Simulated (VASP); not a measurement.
# Born charge of WS2 (Tungstenite) from moved atoms

How much charge moves with an atom of WS2 (Tungstenite)? The cell has space group P6_3/mmc. The start is a cell from a database of measured crystal structures.

Main program and level: VASP 6.6.1; LDA, no spin polarisation; plane waves and PAW (W, S), in the first sound run; inputs show where later runs differ.

The database entry behind the starting cell differs from later determinations by our own check (an axis about 1.4 % long against later determinations), so it need not match the best structure at ambient conditions.

### 1. The structure

It takes space group P6_3/mmc (No. 194, hexagonal). Conventional cell: a = 3.180 Å, b = 3.180 Å, c = 12.500 Å, α = 90.00°, β = 90.00°, γ = 120.00°. Nearest to W lie 6 S at 2.41 Å. Nearest to S lie 3 W at 2.41 Å. Farther neighbours and most contacts between anions are not listed.

As a file:

```xyz
6
Lattice="3.1800 0.0000 0.0000 -1.5900 2.7540 0.0000 0.0000 0.0000 12.5000" Properties=species:S:1:pos:R:3 pbc="T T T"
W     0.0000    1.8360    3.1250
W     1.5900    0.9180    9.3750
S     0.0000    1.8360    7.8125
S     1.5900    0.9180    1.5625
S     0.0000    1.8360   10.9375
S     1.5900    0.9180    4.6875
```

### 2. Relaxation

The atoms are relaxed first inside the given cell, which is kept (ISIF = 2), since local probes depend on the positions.

Input file INCAR:

```
SYSTEM = WS2
PREC = Accurate
ENCUT = 400
EDIFF = 1E-06
NELM = 100
ISMEAR = 0
SIGMA = 0.05
LREAL = .FALSE.
ALGO = Normal
GGA = CA
NBANDS = 24
LASPH = .TRUE.
LWAVE = .FALSE.
LCHARG = .FALSE.
KPAR = 2
IBRION = 2
NSW = 60
ISIF = 2
EDIFFG = -0.01
```

Input file POSCAR:

```
WS2
1.0
    3.1800000000      0.0000000000      0.0000000000
   -1.5900000000      2.7539607840      0.0000000000
    0.0000000000      0.0000000000     12.5000000000
W S
2 4
Direct
    0.3333333333      0.6666666667      0.2500000000
    0.6666666667      0.3333333333      0.7500000000
    0.3333333333      0.6666666667      0.6250000000
    0.6666666667      0.3333333333      0.1250000000
    0.3333333333      0.6666666667      0.8750000000
    0.6666666667      0.3333333333      0.3750000000
```

Input file KPOINTS:

```
Automatic mesh
0
Gamma
7 7 2
0 0 0
```

PAW data sets: W and S (PBE family, release 64).

On the command line:

```console
$ mpirun -np 2 vasp_std
```

The program printed:

```text
[banner, memory and clock lines left out]
running    2 mpi-ranks, on    1 nodes
 distrk:  each k-point on    1 cores,    2 groups
 distr:  one band on    1 cores,    1 groups

 POSCAR found type information on POSCAR W S
 POSCAR found :  2 types and       6 ions
|                                                                             |
|               ----> ADVICE to this user running VASP <----                  |
|                                                                             |
|     You enforced a specific xc type in the INCAR file but a different       |
|     [... a line on the potential file left out ...]
|     I HOPE YOU KNOW WHAT YOU ARE DOING!                                     |
|                                                                             |

 LDA part: xc-table for (Slater(with rela. corr.)+CA(PZ))
 , standard interpolation
 POSCAR, INCAR and KPOINTS ok, starting setup
 FFT: planning ... GRIDC
 FFT: planning ... GRID_SOFT
 FFT: planning ... GRID
 WAVECAR not read
 entering main loop
       N       E                     dE             d eps       ncg     rms          rms(c)
DAV:   1     0.155476498857E+03    0.15548E+03   -0.13996E+04   768   0.108E+03
DAV:   2    -0.432457550148E+02   -0.19872E+03   -0.19052E+03  1072   0.252E+02
DAV:   3    -0.552602250606E+02   -0.12014E+02   -0.11925E+02  1040   0.628E+01
DAV:   4    -0.555335598427E+02   -0.27333E+00   -0.27287E+00  1040   0.105E+01
DAV:   5    -0.555395873593E+02   -0.60275E-02   -0.60241E-02  1064   0.134E+00    0.419E+01
DAV:   6    -0.531477861383E+02    0.23918E+01   -0.10829E+01  1144   0.162E+01    0.183E+01
DAV:   7    -0.528551490138E+02    0.29264E+00   -0.36080E+00  1032   0.106E+01    0.945E+00
DAV:   8    -0.527007070032E+02    0.15444E+00   -0.47217E-01  1088   0.447E+00    0.142E+00
DAV:   9    -0.526938843065E+02    0.68227E-02   -0.79101E-02  1072   0.150E+00    0.523E-01
DAV:  10    -0.526922349524E+02    0.16494E-02   -0.14074E-02  1096   0.684E-01    0.361E-01
DAV:  11    -0.526921577401E+02    0.77212E-04   -0.15778E-03  1088   0.232E-01    0.133E-01
DAV:  12    -0.526920813698E+02    0.76370E-04   -0.31646E-04  1088   0.115E-01    0.577E-02
DAV:  13    -0.526920793520E+02    0.20179E-05   -0.32665E-05  1056   0.296E-02    0.875E-03
DAV:  14    -0.526920790443E+02    0.30772E-06   -0.28933E-06   888   0.930E-03
   1 F= -.52692079E+02 E0= -.52692079E+02  d E =-.526921E+02
 curvature:   0.00 expect dE= 0.000E+00 dE for cont linesearch  0.000E+00
 trial: gam= 0.00000 g(F)=  0.139E-01 g(S)=  0.000E+00 ort = 0.000E+00 (trialstep = 0.100E+01)
 search vector abs. value=  0.139E-01
 bond charge predicted
       N       E                     dE             d eps       ncg     rms          rms(c)
DAV:   1    -0.526959884373E+02   -0.39091E-02   -0.75784E-01   768   0.412E+00    0.596E-01
DAV:   2    -0.526993176969E+02   -0.33293E-02   -0.42540E-02   992   0.137E+00    0.668E-01
DAV:   3    -0.526992973570E+02    0.20340E-04   -0.61168E-04   992   0.156E-01    0.538E-01
DAV:   4    -0.526992516973E+02    0.45660E-04   -0.14086E-03   936   0.187E-01    0.107E-01
DAV:   5    -0.526991896458E+02    0.62052E-04   -0.28843E-04   928   0.968E-02    0.324E-02
DAV:   6    -0.526991817150E+02    0.79308E-05   -0.20487E-05  1032   0.251E-02    0.365E-02
DAV:   7    -0.526991716602E+02    0.10055E-04   -0.25935E-05   944   0.247E-02    0.870E-03
DAV:   8    -0.526991714437E+02    0.21648E-06   -0.71875E-06   896   0.133E-02
   2 F= -.52699171E+02 E0= -.52699171E+02  d E =-.709240E-02
 trial-energy change:   -0.007092  1 .order   -0.007056   -0.013863   -0.000249
 step:   1.0180(harm=  1.0183)  dis= 0.01316  next Energy=   -52.699174 (dE=-0.709E-02)
 reached required accuracy - stopping structural energy minimisation
```

It took 37 s on 2 MPI ranks of AMD EPYC 7R43, shared host; peak memory 0.33 GiB.

Lines that name or quote the potential files are left out of all logs, and their timing lines are given in words.

OUTCAR, selected parts (step 2):

```text
ion  position               nearest neighbor table
   1  0.333  0.667  0.250-   4 2.41   6 2.41   4 2.41   6 2.41   4 2.41   6 2.41
   2  0.667  0.333  0.750-   3 2.41   5 2.41   3 2.41   5 2.41   3 2.41   5 2.41
   3  0.333  0.667  0.625-   2 2.41   2 2.41   2 2.41
   4  0.667  0.333  0.125-   1 2.41   1 2.41   1 2.41
   5  0.333  0.667  0.875-   2 2.41   2 2.41   2 2.41
   6  0.667  0.333  0.375-   1 2.41   1 2.41   1 2.41

  LATTYP: Found a hexagonal cell.
 ALAT       =     3.1800000000
 C/A-ratio  =     3.9308176101

 Subroutine GETGRP returns: Found 24 space group operations
 (whereof 12 operations were pure point group operations)

The static configuration has the point symmetry D_3d.
 The point group associated with its full space group is D_6h.

 Found     16 irreducible k-points:

   k-points           NKPTS =     16   k-points in BZ     NKDIM =     16   number of bands    NBANDS=     24

   dimension x,y,z NGX =    24 NGY =   24 NGZ =   84
   dimension x,y,z NGXF=    48 NGYF=   48 NGZF=  168

   ENCUT  =  400.0 eV  29.40 Ry    5.42 a.u.   5.19  5.19 20.38*2*pi/ulx,y,z

   NELECT =      36.0000    total number of electrons

 k-points in reciprocal lattice and weights: Automatic mesh
   0.00000000  0.00000000  0.00000000       0.010
   0.14285714  0.00000000  0.00000000       0.061
   0.28571429  0.00000000  0.00000000       0.061
   0.42857143  0.00000000  0.00000000       0.061
   0.14285714  0.14285714  0.00000000       0.061
   0.28571429  0.14285714  0.00000000       0.122
   0.42857143  0.14285714  0.00000000       0.061
   0.28571429  0.28571429  0.00000000       0.061
   0.00000000  0.00000000  0.50000000       0.010
[...]
0.42857143  0.14285714  0.50000000       0.061
   0.28571429  0.28571429  0.50000000       0.061

 average (electrostatic) potential at core
       1 -39.9438       2 -39.9438       3 -86.0386       4 -86.0386       5 -86.0386
       6 -86.0386

 E-fermi :   6.0802

 k-point     1 :       0.0000    0.0000    0.0000
  band No.  band energies     occupation
    ...
     14       3.5197      2.00000
     15       3.5197      2.00000
     16       4.3315      2.00000
     17       4.7289      2.00000
     18       5.8653      2.00000
     19       8.0910      0.00000
     20       8.0910      0.00000
     21       8.0987      0.00000
     22       8.0987      0.00000
     23       8.2376      0.00000
    ...

 k-point     2 :       0.1429    0.0000    0.0000
  band No.  band energies     occupation
    ...
     14       3.0540      2.00000
     15       3.5719      2.00000
     16       4.4904      2.00000
     17       4.6952      2.00000
     18       5.2387      2.00000
     19       7.5659      0.00000
     20       7.8972      0.00000
     21       7.9417      0.00000
     22       8.1117      0.00000
     23       8.1132      0.00000
    ...

 k-point     3 :       0.2857    0.0000    0.0000
  band No.  band energies     occupation
    ...
     14       3.2588      2.00000
     15       3.3293      2.00000
     16       3.8567      2.00000
     17       4.0219      2.00000
     18       4.2058      2.00000
     19       7.2826      0.00000
     20       7.6445      0.00000
     21       7.8120      0.00000
     22       8.1665      0.00000
     23       8.3374      0.00000
    ...

  Total       -3.3160427     -3.3160427     -0.8324131      0.0000000      0.0000000      0.0000000
  in kB      -48.5328522    -48.5328522    -12.1830101      0.0000000      0.0000000      0.0000000
  external PRESSURE =     -36.4162382 kB  Pullay stress =       0.0000000 kB

  energy-cutoff  :      400.00
  volume of cell :      109.47
      direct lattice vectors                 reciprocal lattice vectors
     3.180000000  0.000000000  0.000000000     0.314465409  0.181556688  0.000000000
    -1.590000000  2.753960784  0.000000000     0.000000000  0.363113377  0.000000000
     0.000000000  0.000000000 12.500000000     0.000000000  0.000000000  0.080000000

 POSITION                                       TOTAL-FORCE (eV/Angst)
 -----------------------------------------------------------------------------------
     -0.00000      1.83597      3.12500        -0.000000      0.000000     -0.000000
      1.59000      0.91799      9.37500        -0.000000     -0.000000     -0.000000
     -0.00000      1.83597      7.82543        -0.000000      0.000000      0.004805
      1.59000      0.91799      1.57543         0.000000      0.000000      0.004805
     -0.00000      1.83597     10.92457         0.000000     -0.000000     -0.004805
      1.59000      0.91799      4.67457        -0.000000      0.000000     -0.004805
 -----------------------------------------------------------------------------------
    total drift:                               -0.000000      0.000000     -0.000000

  FREE ENERGIE OF THE ION-ELECTRON SYSTEM (eV)
  ---------------------------------------------------
  free  energy   TOTEN  =       -52.6991714437 eV

  energy  without entropy=      -52.6991714437  energy(sigma->0) =      -52.69917144

 reached required accuracy - stopping structural energy minimisation

[... 3 further parts left out ...]
```

The PAW data sets were made with PBE, though LDA sets exist; this is a small mismatch. The data set W keeps the semicore shell frozen, which is cheaper and a little less accurate. The run keeps the 24 symmetry operations of its start, so it cannot find a distortion of lower symmetry.

Relaxation path:

| step | energy less that of the first step (eV) | largest force (eV/Å) |
| --- | --- | --- |
| 1 | 0.0000 | 0.2680 |
| 2 | -0.0071 | 0.0048 |

The atoms that moved most (Å):

| atom | dx | dy | dz | length |
| --- | --- | --- | --- | --- |
| S3 | 0.000 | 0.000 | 0.013 | 0.013 |
| S5 | 0.000 | 0.000 | -0.013 | 0.013 |
| S6 | 0.000 | 0.000 | -0.013 | 0.013 |
| S4 | 0.000 | 0.000 | 0.013 | 0.013 |

The relaxed structure:

```xyz
6
Lattice="3.1800 0.0000 0.0000 -1.5900 2.7540 0.0000 0.0000 0.0000 12.5000" Properties=species:S:1:pos:R:3 pbc="T T T"
W     0.0000    1.8360    3.1250
W     1.5900    0.9180    9.3750
S     0.0000    1.8360    7.8254
S     1.5900    0.9180    1.5754
S     0.0000    1.8360   10.9246
S     1.5900    0.9180    4.6746
```

Numbers from this step:

- free energy (TOTEN): -52.6992 eV
- Fermi energy: 6.080 eV
- pressure: -3.642 GPa

At LDA, with these data sets, the largest force is down to 0.0048 eV/Å.

### 3. Ground state

This step: PBE, no spin polarisation; plane waves and PAW (W, S) (VASP 6.6.1).

Linear response needs an insulator, so the gap is checked first.

Input file INCAR:

```
SYSTEM = WS2
PREC = Accurate
ENCUT = 400
EDIFF = 1E-07
NELM = 100
ISMEAR = 0
SIGMA = 0.01
LREAL = .FALSE.
ALGO = Normal
GGA = PE
NBANDS = 24
LASPH = .TRUE.
LORBIT = 11
LWAVE = .FALSE.
LCHARG = .FALSE.
KPAR = 2
```

Input file POSCAR:

```
WS2
1.0
    3.1800000000      0.0000000000      0.0000000000
   -1.5900000000      2.7539607840      0.0000000000
    0.0000000000      0.0000000000     12.5000000000
W S
2 4
Direct
    0.3333333333      0.6666666667      0.2500000000
    0.6666666667      0.3333333333      0.7500000000
    0.3333333333      0.6666666667      0.6260344509
    0.6666666667      0.3333333333      0.1260344509
    0.3333333333      0.6666666667      0.8739655491
    0.6666666667      0.3333333333      0.3739655491
```

Input file KPOINTS:

```
Automatic mesh
0
Gamma
9 9 2
0 0 0
```

On the command line:

```console
$ mpirun -np 2 vasp_std
```

The program printed:

```text
[banner, memory and clock lines left out]
running    2 mpi-ranks, on    1 nodes
 distrk:  each k-point on    1 cores,    2 groups
 distr:  one band on    1 cores,    1 groups

 POSCAR found type information on POSCAR W S
 POSCAR found :  2 types and       6 ions
 LDA part: xc-table for (Slater+PW92), standard interpolation
 POSCAR, INCAR and KPOINTS ok, starting setup
 FFT: planning ... GRIDC
 FFT: planning ... GRID_SOFT
 FFT: planning ... GRID
 WAVECAR not read
 entering main loop
       N       E                     dE             d eps       ncg     rms          rms(c)
DAV:   1     0.160799410733E+03    0.16080E+03   -0.14153E+04  1152   0.108E+03
DAV:   2    -0.376616258801E+02   -0.19846E+03   -0.19125E+03  1616   0.253E+02
DAV:   3    -0.499450862344E+02   -0.12283E+02   -0.12186E+02  1536   0.628E+01
DAV:   4    -0.502260247994E+02   -0.28094E+00   -0.27975E+00  1552   0.105E+01
DAV:   5    -0.502353640365E+02   -0.93392E-02   -0.93337E-02  1568   0.155E+00    0.400E+01
DAV:   6    -0.477664878850E+02    0.24689E+01   -0.11415E+01  1688   0.166E+01    0.182E+01
DAV:   7    -0.474806661300E+02    0.28582E+00   -0.31324E+00  1536   0.102E+01    0.900E+00
DAV:   8    -0.473724600890E+02    0.10821E+00   -0.39691E-01  1600   0.396E+00    0.135E+00
DAV:   9    -0.473675611526E+02    0.48989E-02   -0.57905E-02  1600   0.132E+00    0.517E-01
DAV:  10    -0.473663251132E+02    0.12360E-02   -0.14039E-02  1640   0.676E-01    0.362E-01
DAV:  11    -0.473663591345E+02   -0.34021E-04   -0.17216E-03  1616   0.253E-01    0.112E-01
DAV:  12    -0.473663713843E+02   -0.12250E-04   -0.42912E-04  1592   0.128E-01    0.489E-02
DAV:  13    -0.473663790044E+02   -0.76202E-05   -0.36165E-05  1624   0.334E-02    0.208E-02
DAV:  14    -0.473663787358E+02    0.26859E-06   -0.13862E-06  1480   0.687E-03    0.423E-03
DAV:  15    -0.473663790188E+02   -0.28290E-06   -0.49143E-07  1440   0.430E-03    0.356E-03
DAV:  16    -0.473663791128E+02   -0.94055E-07   -0.65061E-08   960   0.142E-03
   1 F= -.47366379E+02 E0= -.47366379E+02  d E =-.190408E-12
```

Run time: 41 s. Hardware: 2 MPI ranks; peak memory 0.38 GiB; 78 s of CPU time.

From OUTCAR (step 3):

```text
 Found     24 irreducible k-points:

   k-points           NKPTS =     24   k-points in BZ     NKDIM =     24   number of bands    NBANDS=     24

   NELECT =      36.0000    total number of electrons

 E-fermi :   6.1244

 k-point     1 :       0.0000    0.0000    0.0000
  band No.  band energies     occupation
    ...
     14       3.7531      2.00000
     15       3.7531      2.00000
     16       4.5130      2.00000
     17       5.0145      2.00000
     18       6.0808      2.00000
     19       8.3229      0.00000
     20       8.3237      0.00000
     21       8.3306      0.00000
     22       8.3331      0.00000
     23       8.4557      0.00000
    ...

 k-point     2 :       0.1111   -0.0000    0.0000
  band No.  band energies     occupation
    ...
     14       3.4525      2.00000
     15       3.8130      2.00000
     16       4.6968      2.00000
     17       5.0001      2.00000
     18       5.6980      2.00000
     19       8.0540      0.00000
     20       8.1784      0.00000
     21       8.2643      0.00000
     22       8.2970      0.00000
     23       8.3692      0.00000
    ...

  Total        1.2668206      1.2668206      3.5837970      0.0000000      0.0000000     -0.0000000
  in kB       18.5409008     18.5409008     52.4516440      0.0000000      0.0000000     -0.0000000
  external PRESSURE =      29.8444819 kB  Pullay stress =       0.0000000 kB

 POSITION                                       TOTAL-FORCE (eV/Angst)
 -----------------------------------------------------------------------------------
     -0.00000      1.83597      3.12500         0.000000     -0.000000      0.000000
      1.59000      0.91799      9.37500         0.000000      0.000000      0.000000
     -0.00000      1.83597      7.82543        -0.000000     -0.000000     -0.344960
      1.59000      0.91799      1.57543         0.000000      0.000000     -0.344960
     -0.00000      1.83597     10.92457        -0.000000     -0.000000      0.344960
      1.59000      0.91799      4.67457         0.000000      0.000000      0.344960
 -----------------------------------------------------------------------------------
    total drift:                               -0.000000      0.000000     -0.000000

  FREE ENERGIE OF THE ION-ELECTRON SYSTEM (eV)
  ---------------------------------------------------
  free  energy   TOTEN  =       -47.3663791128 eV

  energy  without entropy=      -47.3663791128  energy(sigma->0) =      -47.36637911

 total charge
# of ion       s       p       d       tot
------------------------------------------
    1        0.570   0.717   4.267   5.554
    2        0.570   0.717   4.267   5.554
    3        1.360   2.366   0.000   3.725
    4        1.360   2.366   0.000   3.725
    5        1.360   2.366   0.000   3.725
    6        1.360   2.366   0.000   3.725
--------------------------------------------------
tot          6.578  10.898   8.534  26.009

[... 6 parts as in an earlier step ...]

[... 7 further parts left out ...]
```

The gap is read on the k-mesh alone, so it is an upper bound where the band edges lie off the mesh.

This step gave:

```
free energy (TOTEN)            : -47.37 eV
Fermi energy                   : 6.124 eV
pressure                       : 2.984 GPa
gap on the k-mesh              : 1.108 eV
least direct gap on the k-mesh : 1.704 eV
```

The cell has a gap of 1.11 eV on this mesh and a pressure of +3.0 GPa, which holds the misfit of the given cell and coordinates with this functional, and any error of cutoff, mesh and data sets. Spin-orbit coupling is left out, which can shift or reorder these edges. Forces of up to 0.34 eV/Å remain in these settings.

(Part 1 of 3 ends here.)

[Lines on the potential files, build, host, timing and source positions are cut from VASP's logs without a mark.]

[Logs are printed without paths, hosts, clocks, repeated set-up lines and the standing remarks that a program may print on its own settings, such as how far it seeks lower states.]

[Hosts, paths, dates, database ids (printed as entryN), source tags and the programs' standing remarks are cut or masked in the printed files.]
